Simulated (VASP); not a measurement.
# KCaCl3 (Pmmm) in VASP: a series of runs

The runs below take KCaCl3 through single point, with PBEsol.

Everything below comes from runs of VASP 6.6.1. Logs are shortened: lines on timing, memory, paths and dates and some standing lists are left out, and cuts for length are marked.

## 1. The cell of the first run

The structure is orthorhombic, space group Pmmm (No. 47). Conventional cell: a = 4.987 Å, b = 5.306 Å, c = 5.624 Å, α = 90.00°, β = 90.00°, γ = 90.00°. K (site symmetry mmm) has 12 Cl at 3.64 to 3.87 Å and 8 Ca at 4.60 Å and 2 K at 4.99 Å within 5.0 Å. Within 3.3 Å of Ca (site symmetry mmm) lie 6 Cl at 2.49 to 2.81 Å. Within 3.3 Å of Cl (site symmetry mmm) lie 2 Ca at 2.49 Å. Cl (site symmetry mmm) has 2 Ca at 2.81 Å and 4 K at 3.64 Å and 8 Cl at 3.76 to 3.87 Å within 3.9 Å. Cl (site symmetry mmm) has 2 Ca at 2.65 Å within 3.5 Å.

## 2. Single point, PBEsol (strain -0.0600 x Voigt [1, -1, 0, 0, 0, 0])

Contents of INCAR:

```
PREC = Accurate
ENCUT = 520
EDIFF = 1E-7
ISMEAR = 0
SIGMA = 0.05
LREAL = F
LASPH = T
NELM = 80
ALGO = Normal
ISIF = 2
LWAVE = F
LCHARG = F
GGA = PS
NBANDS = 28
```

Contents of KPOINTS:

```
Automatic mesh
0
Gamma
  4 4 4
```

Contents of POSCAR:

```
KCaCl3
1.0
    4.9874193948      0.0000000000      0.0000000000
    0.0000000000      5.6241112324      0.0000000000
    0.0000000000      0.0000000000      5.3057653136
K Ca Cl
1 1 3
Direct
    0.0000000000      0.0000000000      0.0000000000
    0.5000000000      0.5000000000      0.5000000000
    0.0000000000      0.5000000000      0.5000000000
    0.5000000000      0.0000000000      0.5000000000
    0.5000000000      0.5000000000      0.0000000000
```

Potentials or basis: VASP PAW PBE potentials, release 64 (K_sv, Ca_sv, Cl).

Run with:

```console
cat potpaw_PBE.64/K_sv/POTCAR potpaw_PBE.64/Ca_sv/POTCAR potpaw_PBE.64/Cl/POTCAR > POTCAR
mpirun -np 1 vasp_std > vasp.out
```

OUTCAR:

```text
PREC = Accurate
   ENCUT = 520
   EDIFF = 1E-7
   ISMEAR = 0
   LREAL = F
   LASPH = T
   NELM = 80
   ISIF = 2
   GGA = PS

 ion  position               nearest neighbor table
   1  0.000  0.000  0.000-
   2  0.500  0.500  0.500-   3 2.49   3 2.49   5 2.65   5 2.65   4 2.81   4 2.81
   3  0.000  0.500  0.500-   2 2.49   2 2.49
   4  0.500  0.000  0.500-   2 2.81   2 2.81
   5  0.500  0.500  0.000-   2 2.65   2 2.65

  LATTYP: Found a simple orthorhombic cell.
 ALAT       =     4.9874193948
 B/A-ratio  =     1.0638297872
 C/A-ratio  =     1.1276595745

  Lattice vectors:

 A1 = (  -4.9874193948,   0.0000000000,   0.0000000000)
 A2 = (   0.0000000000,   0.0000000000,   5.3057653136)
 A3 = (   0.0000000000,   5.6241112324,   0.0000000000)

Analysis of symmetry for initial positions (statically):
=====================================================================
 Subroutine PRICEL returns:
 Original cell was already a primitive cell.

 Routine SETGRP: Setting up the symmetry group for a
 simple orthorhombic supercell.

 Subroutine GETGRP returns: Found  8 space group operations
 (whereof  8 operations were pure point group operations)
 out of a pool of  8 trial point group operations.

The static configuration has the point symmetry D_2h.

Analysis of symmetry for dynamics (positions and initial velocities):
=====================================================================
 Subroutine PRICEL returns:
 Original cell was already a primitive cell.

 Routine SETGRP: Setting up the symmetry group for a
 simple orthorhombic supercell.

 Subroutine GETGRP returns: Found  8 space group operations
 (whereof  8 operations were pure point group operations)
 out of a pool of  8 trial point group operations.

The dynamic configuration has the point symmetry D_2h.

 Subroutine INISYM returns: Found  8 space group operations
 (whereof  8 operations are pure point group operations),
 and found     1 'primitive' translations

----------------------------------------------------------------------------------------

                                     Primitive cell

  volume of cell :     148.8257

  direct lattice vectors                    reciprocal lattice vectors
     4.987419395  0.000000000  0.000000000     0.200504494  0.000000000  0.000000000
     0.000000000  5.624111232  0.000000000     0.000000000  0.177805872  0.000000000
     0.000000000  0.000000000  5.305765314     0.000000000  0.000000000  0.188474224

  length of vectors
     4.987419395  5.624111232  5.305765314     0.200504494  0.177805872  0.188474224

  position of ions in fractional coordinates (direct lattice)
     0.000000000  0.000000000  0.000000000
     0.500000000  0.500000000  0.500000000
     0.000000000  0.500000000  0.500000000
     0.500000000  0.000000000  0.500000000
     0.500000000  0.500000000  0.000000000

  ion indices of the primitive-cell ions
   primitive index   ion index
                 1           1
                 2           2
                 3           3
                 4           4
                 5           5

----------------------------------------------------------------------------------------

 KPOINTS: Automatic mesh

Automatic generation of k-mesh.
 Grid dimensions read from file:
 generate k-points for:    4    4    4

 Generating k-lattice:

  Cartesian coordinates                     Fractional coordinates (reciprocal lattice)
     0.050126123  0.000000000  0.000000000     0.250000000  0.000000000  0.000000000
     0.000000000  0.044451468  0.000000000     0.000000000  0.250000000  0.000000000
     0.000000000  0.000000000  0.047118556     0.000000000  0.000000000  0.250000000

  Length of vectors
     0.050126123  0.044451468  0.047118556

  Shift w.r.t. Gamma in fractional coordinates (k-lattice)
     0.000000000  0.000000000  0.000000000

 Subroutine IBZKPT returns following result:
 ===========================================

 Found     27 irreducible k-points:

 Following reciprocal coordinates:
            Coordinates               Weight
  0.000000  0.000000  0.000000      1.000000
  0.250000  0.000000  0.000000      2.000000
  0.500000  0.000000  0.000000      1.000000
  0.000000  0.250000  0.000000      2.000000
  0.250000  0.250000  0.000000      4.000000
  0.500000  0.250000  0.000000      2.000000
[... 16 lines left out ...]
  0.250000  0.250000  0.500000      4.000000
  0.500000  0.250000  0.500000      2.000000
 [... further k-points ...]
   k-points           NKPTS =     27   k-points in BZ     NKDIM =     27   number of bands    NBANDS=     28
   number of dos      NEDOS =    301   number of ions     NIONS =      5
   total plane-waves  NPLWV =  67200
   dimension x,y,z NGX =    40 NGY =   42 NGZ =   40
   dimension x,y,z NGXF=    80 NGYF=   84 NGZF=   80
   ions per type =               1   1   3
   NGX,Y,Z   is equivalent  to a cutoff of  13.33, 12.41, 12.53 a.u.
   NGXF,Y,Z  is equivalent  to a cutoff of  26.67, 24.83, 25.07 a.u.
 SYSTEM =  unknown system
   PREC   = accura    normal or accurate (medium, high low for compatibility)
   ISTART =      0    job   : 0-new  1-cont  2-samecut
   ICHARG =      2    charge: 1-file 2-atom 10-const
   ISPIN  =      1    spin polarized calculation?
   LNONCOLLINEAR =      F non collinear calculations
   LSORBIT =      F    spin-orbit coupling
   LASPH  =      T    aspherical Exc in radial PAW
   ENCUT  =  520.0 eV  38.22 Ry    6.18 a.u.   9.27 10.46  9.87*2*pi/ulx,y,z
   NELM   =     80;   NELMIN=  2; NELMDL= -5     # of ELM steps
   EDIFF  = 0.1E-06   stopping-criterion for ELM
   LREAL  =      F    real-space projection
   EDIFFG = 0.1E-05   stopping-criterion for IOM
   NSW    =      0    number of steps for IOM
   IBRION =     -1    ionic relax: 0-MD 1-quasi-New 2-CG
   NFREE  =      0    steps in history (QN), initial steepest desc. (CG)
   ISIF   =      2    stress and relaxation
   ISYM   =      2    0-nonsym 1-usesym 2-fastsym
   POTIM  = 0.5000    time-step for ionic-motion
   TEBEG  =    0.0;   TEEND  =   0.0 temperature during run
   PSTRESS=    0.0 pullay stress
   NELECT =      40.0000    total number of electrons
   NUPDOWN=      -1.0000    fix difference up-down
   EMIN   =  10.00;   EMAX   =-10.00  energy-range for DOS
   EFERMI =   0.00;   METHOD = LEGACY
   ISMEAR =     0;   SIGMA  =   0.05  broadening in eV -4-tet -1-fermi 0-gaus
   EFERMI_NEDOS =   21; number of points for ismear=-14 and -15
   IALGO  =     38    algorithm
   IMIX   =      4    mixing-type and parameters
     AMIX     =   0.40;   BMIX     =  1.00
     AMIX_MAG =   1.60;   BMIX_MAG =  1.00
  volume/ion in A,a.u.               =      29.77       200.87
  Fermi-wavevector in a.u.,A,eV,Ry     =   1.056499  1.996493 15.186674  1.116189
  Thomas-Fermi vector in A             =   2.191736
   LORBIT       =      0    0 simple, 1 ext, 2 COOP (PROOUT), +10 PAW based schemes
   GGA     = PS    functional components
   LHFCALC =     F    Hartree Fock is set to
   AEXX    =    0.0000 exact exchange contribution
   IVDW    =     0    specifies the selected vdW correction
   LEPSILON=     F    determine dielectric tensor
   LRPA    =     F    only Hartree local field effects (RPA)
 non-spin polarized calculation
 Gauss-broadening in eV      SIGMA  =   0.05
  energy-cutoff  :      520.00
  volume of cell :      148.83
 maximum number of plane-waves:      4032
 NGX is ok and might be reduce to    40
   NGX = 19   NGY = 21   NGZ = 19

 number of electron      39.9999991 magnetization

 Free energy of the ion-electron system (eV)
  ---------------------------------------------------
  ext. energy  EPLUGINS =         0.00000000
  ---------------------------------------------------
  free energy    TOTEN  =       -20.03964445 eV

  energy without entropy =      -20.03964445  energy(sigma->0) =      -20.03964445

 E-fermi :  -0.6002     XC(G=0):  -7.9321

 val. band max:       -0.8413921268   @ k =   0.5000   0.5000   0.5000
 cond. band min:       3.7834368807   @ k =   0.0000   0.0000   0.0000
 fundamental gap:      4.6248290076
 Fermi energy:        -0.6001568623

 k-point     1 :       0.0000    0.0000    0.0000
  band No.  band energies     occupation
      1     -38.5607      2.00000
      2     -29.0261      2.00000
      3     -19.8142      2.00000
      4     -19.7318      2.00000
      5     -19.7080      2.00000
      6     -13.9793      2.00000
[... 20 lines left out ...]
     27       6.3025      0.00000
     28       6.3973      0.00000

 k-point     2 :       0.2500    0.0000    0.0000
  band No.  band energies     occupation
      1     -38.5603      2.00000
      2     -29.0258      2.00000
      3     -19.8751      2.00000
      4     -19.7310      2.00000
      5     -19.7072      2.00000
      6     -13.7959      2.00000
[... 20 lines left out ...]
     27       6.5603      0.00000
     28       6.8641      0.00000

 k-point     3 :       0.5000    0.0000    0.0000
  band No.  band energies     occupation
      1     -38.5598      2.00000
      2     -29.0255      2.00000
      3     -19.9336      2.00000
      4     -19.7303      2.00000
      5     -19.7065      2.00000
      6     -13.6620      2.00000
[... 20 lines left out ...]
     27       6.9087      0.00000
     28       7.6021      0.00000

 k-point     4 :       0.0000    0.2500    0.0000
  band No.  band energies     occupation
      1     -38.5607      2.00000
      2     -29.0260      2.00000
      3     -19.8141      2.00000
      4     -19.7316      2.00000
      5     -19.7193      2.00000
      6     -13.9638      2.00000
[... 578 lines left out ...]
     27       7.4721      0.00000
     28       7.4724      0.00000

 k-point    23 :       0.2500    0.2500    0.5000
  band No.  band energies     occupation
      1     -38.5599      2.00000
      2     -29.0255      2.00000
      3     -19.8743      2.00000
      4     -19.7834      2.00000
      5     -19.7180      2.00000
      6     -13.6692      2.00000
[... 20 lines left out ...]
     27       7.5326      0.00000
     28       7.6225      0.00000

 k-point    24 :       0.5000    0.2500    0.5000
  band No.  band energies     occupation
      1     -38.5594      2.00000
      2     -29.0253      2.00000
      3     -19.9327      2.00000
      4     -19.7825      2.00000
      5     -19.7172      2.00000
      6     -13.4317      2.00000
[... 20 lines left out ...]
     27       7.1368      0.00000
     28       7.5921      0.00000

 [... further k-points ...]

------------------------ aborting loop because EDIFF is reached ----------------------------------------

  FORCE on cell =-STRESS in cart. coord.  units (eV):
  Direction    XX          YY          ZZ          XY          YZ          ZX
  --------------------------------------------------------------------------------------
  -------------------------------------------------------------------------------------
  Total        4.3140653     -2.1092203      0.0789416      0.0000000      0.0000000      0.0000000
  in kB       46.4429150    -22.7067353      0.8498433      0.0000000      0.0000000      0.0000000
  external PRESSURE =       8.1953410 kB  Pullay stress =       0.0000000 kB

 VOLUME and BASIS-vectors are now :
 -----------------------------------------------------------------------------
  energy-cutoff  :      520.00
  volume of cell :      148.83
      direct lattice vectors                 reciprocal lattice vectors
     4.987419395  0.000000000  0.000000000     0.200504494  0.000000000  0.000000000
     0.000000000  5.624111232  0.000000000     0.000000000  0.177805872  0.000000000
     0.000000000  0.000000000  5.305765314     0.000000000  0.000000000  0.188474224

 POSITION                                       TOTAL-FORCE (eV/Angst)
 -----------------------------------------------------------------------------------
      0.00000      0.00000      0.00000         0.000000      0.000000      0.000000
      2.49371      2.81206      2.65288         0.000000      0.000000      0.000000
      0.00000      2.81206      2.65288         0.000000      0.000000      0.000000
      2.49371      0.00000      2.65288         0.000000      0.000000      0.000000
      2.49371      2.81206      0.00000         0.000000      0.000000      0.000000
 -----------------------------------------------------------------------------------
    total drift:                                0.000000      0.000000     -0.000000

  FREE ENERGIE OF THE ION-ELECTRON SYSTEM (eV)
  ---------------------------------------------------
  free  energy   TOTEN  =       -20.0396444499 eV

  energy  without entropy=      -20.0396444499  energy(sigma->0) =      -20.03964445
```

Wall time 62 s (1 thread of AMD EPYC 9R45 (Zen 5), shared host); peak memory 0.27 GiB.

Results:

| Item | Value |
| --- | --- |
| Free energy | -20.0396 eV |
| Pressure | 0.8 GPa |
| Band gap on the k mesh | 4.62 eV (least direct gap 4.93 eV) |

Caveat: the cell differs from its parent crystal (strain -0.0600 x Voigt [1, -1, 0, 0, 0, 0]); the PAW data sets were made with another functional, which shifts forces and pressure a little. A k mesh can miss the band edges.

## 3. Single point, PBEsol (strain +0.0450 x Voigt [1, -1, 0, 0, 0, 0])

Contents of INCAR:

```
PREC = Accurate ; ENCUT = 520
EDIFF = 1E-6 ; ISMEAR = 0
SIGMA = 0.05 ; LREAL = False
LASPH = True ; NELM = 60
ALGO = Normal ; ISIF = 2
LWAVE = False ; LCHARG = False
GGA = PS ; NBANDS = 28
```

Contents of KPOINTS:

```
regular mesh
0
Gamma
  4 4 4
```

POSCAR, as its differences from that of step 2:

```diff
@@ -2,4 +2,4 @@
 1.0
-    4.9874193948      0.0000000000      0.0000000000
-    0.0000000000      5.6241112324      0.0000000000
+    5.5445247527      0.0000000000      0.0000000000
+    0.0000000000      5.0670058745      0.0000000000
     0.0000000000      0.0000000000      5.3057653136
```

Potentials or basis: VASP PAW PBE potentials, release 64 (K_sv, Ca_sv, Cl).

Run with:

```console
cat potpaw_PBE.64/K_sv/POTCAR potpaw_PBE.64/Ca_sv/POTCAR potpaw_PBE.64/Cl/POTCAR > POTCAR
mpirun -np 1 vasp_std > vasp.out
```

Wall time 50 s (1 thread of AMD EPYC 9R45 (Zen 5), shared host); peak memory 0.27 GiB.

The run converged. Its results:

| Item | Value |
| --- | --- |
| Free energy | -20.1246 eV |
| Pressure | 0.5 GPa |
| Band gap on the k mesh | 4.66 eV (least direct gap 4.97 eV) |

Stress tensor (GPa, compression positive):
```
-1.84  0.00  0.00
 0.00  3.21  0.00
 0.00  0.00  0.07
```

Levels at points of the mesh, in eV from the valence-band top:
```csv
k point,band 17,band 18,band 19,band 20,band 21,band 22,band 23,band 24
"(0.00, 0.00, 0.00)",-0.55,-0.34,-0.33,-0.31,4.66,5.50,5.51,5.51
"(0.50, 0.00, 0.00)",-0.80,-0.79,-0.42,-0.40,5.62,6.38,6.46,6.52
"(0.00, 0.50, 0.00)",-1.16,-0.77,-0.47,-0.46,5.77,6.43,6.79,6.99
"(0.50, 0.50, 0.00)",-0.95,-0.95,-0.89,-0.11,6.63,7.03,7.22,7.32
"(0.00, 0.00, 0.50)",-0.93,-0.78,-0.44,-0.43,5.68,6.46,6.56,6.67
"(0.50, 0.00, 0.50)",-1.06,-0.95,-0.84,-0.14,6.53,6.71,7.17,7.54
"(0.00, 0.50, 0.50)",-1.04,-0.88,-0.87,-0.01,6.87,6.93,7.09,7.41
"(0.50, 0.50, 0.50)",-1.37,-0.12,-0.09,0.00,6.26,7.25,7.27,7.32
```

Caveat: the cell differs from its parent crystal (strain +0.0450 x Voigt [1, -1, 0, 0, 0, 0]); the PAW data sets were made with another functional, which shifts forces and pressure a little. A k mesh can miss the band edges.

[end of part 1 of 2]
